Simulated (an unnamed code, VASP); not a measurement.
# Si2Mo in two plane-wave programs

Wanted: the spread between two codes on one cell, functional and k mesh. The two relaxations start from unlike cells of this crystal (the structure described is the unnamed code's start), so only their ends are compared.

Program: the unnamed code. Level of theory: plane waves, with VASP 6.6.1 beside it; BLYP. Results are calculated unless marked as measured.

**1. The structure**

The structure is hexagonal, space group P6_222 (No. 180). The conventional cell has a = 4.585 Å, b = 4.585 Å, c = 6.580 Å, α = 90.00°, β = 90.00°, γ = 120.00°. Si has 5 Si at 2.55 to 2.67 Å and 5 Mo at 2.57 to 2.67 Å nearest. Mo has 10 Si at 2.57 to 2.67 Å nearest. Farther neighbours are not listed.

**2. VASP: relaxation of cell and atoms, BLYP**

The relaxed volume is the usual yardstick between codes: in a stiff, nearly cubic crystal its relative difference is about their pressure difference at one cell divided by the bulk modulus.

Lines of VASP's logs that name or quote its potential files are left out.

File INCAR:

```
SYSTEM = Si2Mo
PREC = Accurate
ENCUT = 500
EDIFF = 1E-07
NELM = 120
ISMEAR = 0
SIGMA = 0.1
LREAL = .FALSE.
ALGO = Normal
GGA = B5
ALDAX = 1
AGGAX = 1
AGGAC = 1
ALDAC = 0
NBANDS = 42
LASPH = .TRUE.
LORBIT = 11
LWAVE = .FALSE.
LCHARG = .FALSE.
ISIF = 3
IBRION = 2
NSW = 80
EDIFFG = -0.005
GGA_COMPAT = .FALSE.
NELMIN = 4
EFERMI = MIDGAP
KPAR = 2
```

File POSCAR:

```
Si2Mo
1.0
    4.7072557275      0.0000000000      0.0000000000
   -2.3536278638      4.0766027826      0.0000000000
    0.0000000000      0.0000000000      6.6834188776
Si Mo
6 3
Direct
    0.1640088250      0.8359911933      0.8333332827
    0.3280174137      0.1640088067      0.1666667173
    0.8359911933      0.6719823865      0.5000000000
    0.8359911750      0.1640088067      0.8333332827
    0.6719823682      0.8359911933      0.1666667173
    0.1640086808      0.3280173617      0.5000000000
    0.5000000000      0.0000000000      0.5000000000
    0.9999999370      0.4999998741      0.1666667173
    0.4999999370      0.4999998741      0.8333332827
```

File KPOINTS:

```
Automatic mesh
0
Gamma
9 9 6
0 0 0
```

Potentials, in the order of the species: Si and Mo_sv (PBE family, release 64).

On the command line:

```
> mpirun -np 2 vasp_std
```

Numbers of over 12 decimals in the logs are rounded to 6 here.

The program printed:

```text
[banner, memory and clock lines left out]
running    2 mpi-ranks, on    1 nodes
 distrk:  each k-point on    1 cores,    2 groups
 distr:  one band on    1 cores,    1 groups

 POSCAR found type information on POSCAR SiMo
 POSCAR found :  2 types and       9 ions
|                                                                             |
|               ----> ADVICE to this user running VASP <----                  |
|                                                                             |
|     You enforced a specific xc type in the INCAR file but a different       |
|     [... a line on the potential file left out ...]
|     I HOPE YOU KNOW WHAT YOU ARE DOING!                                     |
|                                                                             |

 LDA part: xc-table for (Slater(with rela. corr.)+VWN5), standard interpolation
 POSCAR, INCAR and KPOINTS ok, starting setup
 FFT: planning ... GRIDC
 FFT: planning ... GRID_SOFT
 FFT: planning ... GRID
 WAVECAR not read
 entering main loop
       N       E                     dE             d eps       ncg     rms          rms(c)
DAV:   1     0.529557057259E+03    0.52956E+03   -0.35636E+04  4392   0.145E+03
DAV:   2    -0.341643835438E+02   -0.56372E+03   -0.54610E+03  4618   0.389E+02
DAV:   3    -0.595195729364E+02   -0.25355E+02   -0.24829E+02  5284   0.708E+01
DAV:   4    -0.599854187557E+02   -0.46585E+00   -0.46233E+00  5008   0.895E+00
DAV:   5    -0.599948149448E+02   -0.93962E-02   -0.93838E-02  5184   0.128E+00    0.299E+01
DAV:   6    -0.582749216846E+02    0.17199E+01   -0.21437E+01  4770   0.199E+01    0.624E+00
DAV:   7    -0.578599118218E+02    0.41501E+00   -0.48240E+00  4674   0.934E+00    0.694E+00
DAV:   8    -0.577855763347E+02    0.74335E-01   -0.41485E-01  4830   0.339E+00    0.972E-01
DAV:   9    -0.577871918865E+02   -0.16156E-02   -0.42679E-02  5270   0.778E-01    0.405E-01
DAV:  10    -0.577877438494E+02   -0.55196E-03   -0.68322E-03  4966   0.433E-01    0.822E-02
DAV:  11    -0.577876537254E+02    0.90124E-04   -0.66705E-04  4824   0.128E-01    0.211E-02
DAV:  12    -0.577876564400E+02   -0.27147E-05   -0.56588E-05  5276   0.391E-02    0.147E-02
DAV:  13    -0.577876536830E+02    0.27570E-05   -0.11310E-05  4882   0.132E-02    0.204E-03
DAV:  14    -0.577876537169E+02   -0.33902E-07   -0.52210E-07  4480   0.315E-03
   1 F= -.57787654E+02 E0= -.57787317E+02  d E =-.577877E+02
 curvature:   0.00 expect dE= 0.000E+00 dE for cont linesearch  0.000E+00
 trial: gam= 0.00000 g(F)=  0.376E-06 g(S)=  0.251E-04 ort = 0.000E+00 (trialstep = 0.100E+01)
 search vector abs. value=  0.255E-04
 bond charge predicted
       N       E                     dE             d eps       ncg     rms          rms(c)
DAV:   1    -0.577879161805E+02   -0.26250E-03   -0.60839E-03  4348   0.527E-01    0.165E-01
DAV:   2    -0.577876998661E+02    0.21631E-03   -0.17363E-03  4432   0.220E-01    0.424E-02
DAV:   3    -0.577876599219E+02    0.39944E-04   -0.15786E-04  4482   0.531E-02    0.153E-02
DAV:   4    -0.577876553397E+02    0.45821E-05   -0.21532E-05  4842   0.252E-02    0.886E-03
DAV:   5    -0.577876548080E+02    0.53174E-06   -0.15482E-06  4850   0.685E-03    0.666E-03
DAV:   6    -0.577876540556E+02    0.75236E-06   -0.54412E-07  4498   0.270E-03    0.799E-04
DAV:   7    -0.577876539928E+02    0.62796E-07   -0.27571E-08  2416   0.750E-04
   2 F= -.57787654E+02 E0= -.57787316E+02  d E =-.275939E-06
 trial-energy change:   -0.000000  1 .order   -0.000002   -0.000025    0.000022
 step:   0.4925(harm=  0.5322)  dis= 0.00003  next Energy=   -57.787660 (dE=-0.612E-05)
 bond charge predicted
       N       E                     dE             d eps       ncg     rms          rms(c)
DAV:   1    -0.577877266894E+02   -0.72634E-04   -0.15729E-03  4292   0.268E-01    0.841E-02
DAV:   2    -0.577876689580E+02    0.57731E-04   -0.44660E-04  4374   0.112E-01    0.215E-02
DAV:   3    -0.577876595909E+02    0.93671E-05   -0.40446E-05  4400   0.269E-02    0.777E-03
DAV:   4    -0.577876587683E+02    0.82257E-06   -0.55176E-06  4876   0.128E-02    0.451E-03
DAV:   5    -0.577876591836E+02   -0.41526E-06   -0.38351E-07  3860   0.347E-03    0.336E-03
DAV:   6    -0.577876595293E+02   -0.34572E-06   -0.12621E-07  2432   0.172E-03    0.605E-04
DAV:   7    -0.577876595653E+02   -0.35957E-07   -0.36765E-08  2224   0.770E-04
   3 F= -.57787660E+02 E0= -.57787322E+02  d E =-.584837E-05
 curvature:  -0.26 expect dE=-0.990E-06 dE for cont linesearch -0.255E-09
 trial: gam= 0.14104 g(F)=  0.175E-06 g(S)=  0.357E-05 ort = 0.157E-06 (trialstep = 0.899E+00)
 search vector abs. value=  0.430E-05
 reached required accuracy - stopping structural energy minimisation
```

From OUTCAR (step 2):

```text
ion  position               nearest neighbor table
   1  0.164  0.836  0.833-   3 2.60   2 2.60   7 2.62   8 2.62   4 2.67   9 2.71   9 2.71   9 2.74
                             4 2.74   4 2.74
   2  0.328  0.164  0.167-   6 2.60   1 2.60   7 2.62   9 2.62   5 2.67   8 2.71   8 2.71   8 2.74
                             5 2.74   5 2.74
   3  0.836  0.672  0.500-   1 2.60   5 2.60   8 2.62   9 2.62   6 2.67   7 2.71   7 2.71   7 2.74
                             6 2.74   6 2.74
   4  0.836  0.164  0.833-   6 2.60   5 2.60   7 2.62   8 2.62   1 2.67   9 2.71   9 2.71   9 2.74
                             1 2.74   1 2.74
   5  0.672  0.836  0.167-   3 2.60   4 2.60   7 2.62   9 2.62   2 2.67   8 2.71   8 2.71   8 2.74
                             2 2.74   2 2.74
   6  0.164  0.328  0.500-   2 2.60   4 2.60   9 2.62   8 2.62   3 2.67   7 2.71   7 2.71   7 2.74
                             3 2.74   3 2.74
   7  0.500  0.000  0.500-   5 2.62   4 2.62   1 2.62   2 2.62   6 2.71   6 2.71   3 2.71   3 2.71
                             3 2.74   6 2.74   8 3.24   9 3.24   9 3.24   8 3.24
   8  1.000  0.500  0.167-   3 2.62   6 2.62   4 2.62   1 2.62   2 2.71   5 2.71   5 2.71   2 2.71
                             5 2.74   2 2.74   7 3.24   7 3.24   9 3.24   9 3.24
   9  0.500  0.500  0.833-   6 2.62   3 2.62   2 2.62   5 2.62   1 2.71   4 2.71   1 2.71   4 2.71
                             4 2.74   1 2.74   7 3.24   7 3.24   8 3.24   8 3.24

  LATTYP: Found a hexagonal cell.
 ALAT       =     4.7072557275
 C/A-ratio  =     1.4198121505

 Subroutine GETGRP returns: Found 12 space group operations
 (whereof  4 operations were pure point group operations)

The static configuration has the point symmetry D_2 .
 The point group associated with its full space group is D_6 .

 Found     48 irreducible k-points:

   k-points           NKPTS =     48   k-points in BZ     NKDIM =     48   number of bands    NBANDS=     42

   dimension x,y,z NGX =    36 NGY =   36 NGZ =   50
   dimension x,y,z NGXF=    72 NGYF=   72 NGZF=  100

   ENCUT  =  500.0 eV  36.75 Ry    6.06 a.u.   8.58  8.58 12.19*2*pi/ulx,y,z

   NELECT =      66.0000    total number of electrons

 k-points in reciprocal lattice and weights: Automatic mesh
   0.00000000  0.00000000  0.00000000       0.002
   0.11111111 -0.00000000  0.00000000       0.012
   0.22222222  0.00000000  0.00000000       0.012
   0.33333333  0.00000000  0.00000000       0.012
   0.44444444  0.00000000  0.00000000       0.012
   0.11111111  0.11111111  0.00000000       0.012
   0.22222222  0.11111111  0.00000000       0.025
   0.33333333  0.11111111  0.00000000       0.025
   0.44444444  0.11111111  0.00000000       0.012
[...]
0.33333333  0.22222222  0.50000000       0.025
   0.33333333  0.33333333  0.50000000       0.004

 average (electrostatic) potential at core
       1 -78.2578       2 -78.2578       3 -78.2578       4 -78.2578       5 -78.2578
       6 -78.2579       7 -69.7215       8 -69.7214       9 -69.7214

 E-fermi :  12.4075

 k-point     1 :       0.0000    0.0000    0.0000
  band No.  band energies     occupation
    ...
     29       9.5854      2.00000
     30       9.5854      2.00000
     31       9.6758      2.00000
     32      10.4594      2.00000
     33      11.6949      2.00000
     34      14.1133      0.00000
     35      14.3089      0.00000
     36      14.4447      0.00000
     37      14.4447      0.00000
     38      14.7300      0.00000
    ...

 k-point     2 :       0.1111   -0.0000    0.0000
  band No.  band energies     occupation
    ...
     29       9.5556      2.00000
     30       9.5879      2.00000
     31       9.7446      2.00000
     32      10.3387      2.00000
     33      11.6487      2.00000
     34      13.6205      0.00000
     35      13.9932      0.00000
     36      14.1862      0.00000
     37      14.2385      0.00000
     38      14.2414      0.00000
    ...

 k-point     3 :       0.2222    0.0000    0.0000
  band No.  band energies     occupation
    ...
     29       9.7317      2.00000
     30       9.7408      2.00000
     31      10.0094      2.00000
     32      10.0859      2.00000
     33      11.3973      2.00000
     34      13.1367      0.00000
     35      13.4029      0.00000
     36      13.6226      0.00000
     37      13.7439      0.00000
     38      13.8773      0.00000
    ...

  Total        0.0020748      0.0020748     -0.0256538     -0.0000000     -0.0000000      0.0000000
  in kB        0.0259118      0.0259118     -0.3203896     -0.0000000     -0.0000000      0.0000000
  external PRESSURE =      -0.0895220 kB  Pullay stress =       0.0000000 kB

  energy-cutoff  :      500.00
  volume of cell :      128.29
      direct lattice vectors                 reciprocal lattice vectors
     4.707852305 -0.000000000  0.000000000     0.212411082  0.122635603 -0.000000000
    -2.353926152  4.077119433 -0.000000000     0.000000000  0.245271206 -0.000000000
     0.000000000  0.000000000  6.683568679     0.000000000  0.000000000  0.149620666

 POSITION                                       TOTAL-FORCE (eV/Angst)
 -----------------------------------------------------------------------------------
     -1.19576      3.40845      5.56964        -0.000673      0.000388     -0.000000
      1.15817      0.66867      1.11393        -0.000673     -0.000388      0.000000
      2.35393      2.73978      3.34178        -0.000000      0.000777     -0.000000
      3.54968      0.66867      5.56964         0.000673     -0.000388     -0.000000
      1.19576      3.40845      1.11393         0.000673      0.000388     -0.000000
     -0.00000      1.33734      3.34178         0.000000     -0.000777     -0.000000
      2.35393     -0.00000      3.34178         0.000000     -0.000000     -0.000000
      3.53089      2.03856      1.11393         0.000000     -0.000000     -0.000000
      1.17696      2.03856      5.56964        -0.000000      0.000000      0.000000
 -----------------------------------------------------------------------------------
    total drift:                                0.000196      0.001219     -0.000852

  FREE ENERGIE OF THE ION-ELECTRON SYSTEM (eV)
  ---------------------------------------------------
  free  energy   TOTEN  =       -57.7876595653 eV

  energy  without entropy=      -57.7869850863  energy(sigma->0) =      -57.78732233

 reached required accuracy - stopping structural energy minimisation

 total charge
# of ion       s       p       d       tot
------------------------------------------
    1        0.758   0.850   0.000   1.608
    2        0.758   0.850   0.000   1.608
    3        0.758   0.850   0.000   1.608
    4        0.758   0.850   0.000   1.608
    5        0.758   0.850   0.000   1.608
    6        0.758   0.850   0.000   1.608
    7        2.253   6.170   4.156  12.578
    8        2.253   6.170   4.156  12.578
    9        2.253   6.170   4.156  12.578
--------------------------------------------------
tot         11.305  23.610  12.467  47.382

[... 3 further parts left out ...]
```

The gap is read on the k-mesh alone, so it is an upper bound where the band edges lie off the mesh. The gap is under twice the smearing width, so the edge states are partly filled and the run can't tell a small gap from a semimetal. The run keeps the 12 symmetry operations of its start, so it cannot find a distortion of lower symmetry.

[end of part 1 of 2]

[Lines on the potential files, build, host, timing and source positions are cut from VASP's logs without a mark.]

[Logs are printed without paths, hosts, clocks, repeated set-up lines and the standing remarks that a program may print on its own settings, such as how far it seeks lower states.]

[Hosts, paths, dates, database ids (printed as entryN), source tags and the programs' standing remarks are cut or masked in the printed files.]

[VASP runs that did not converge can be left out without a line of their own.]
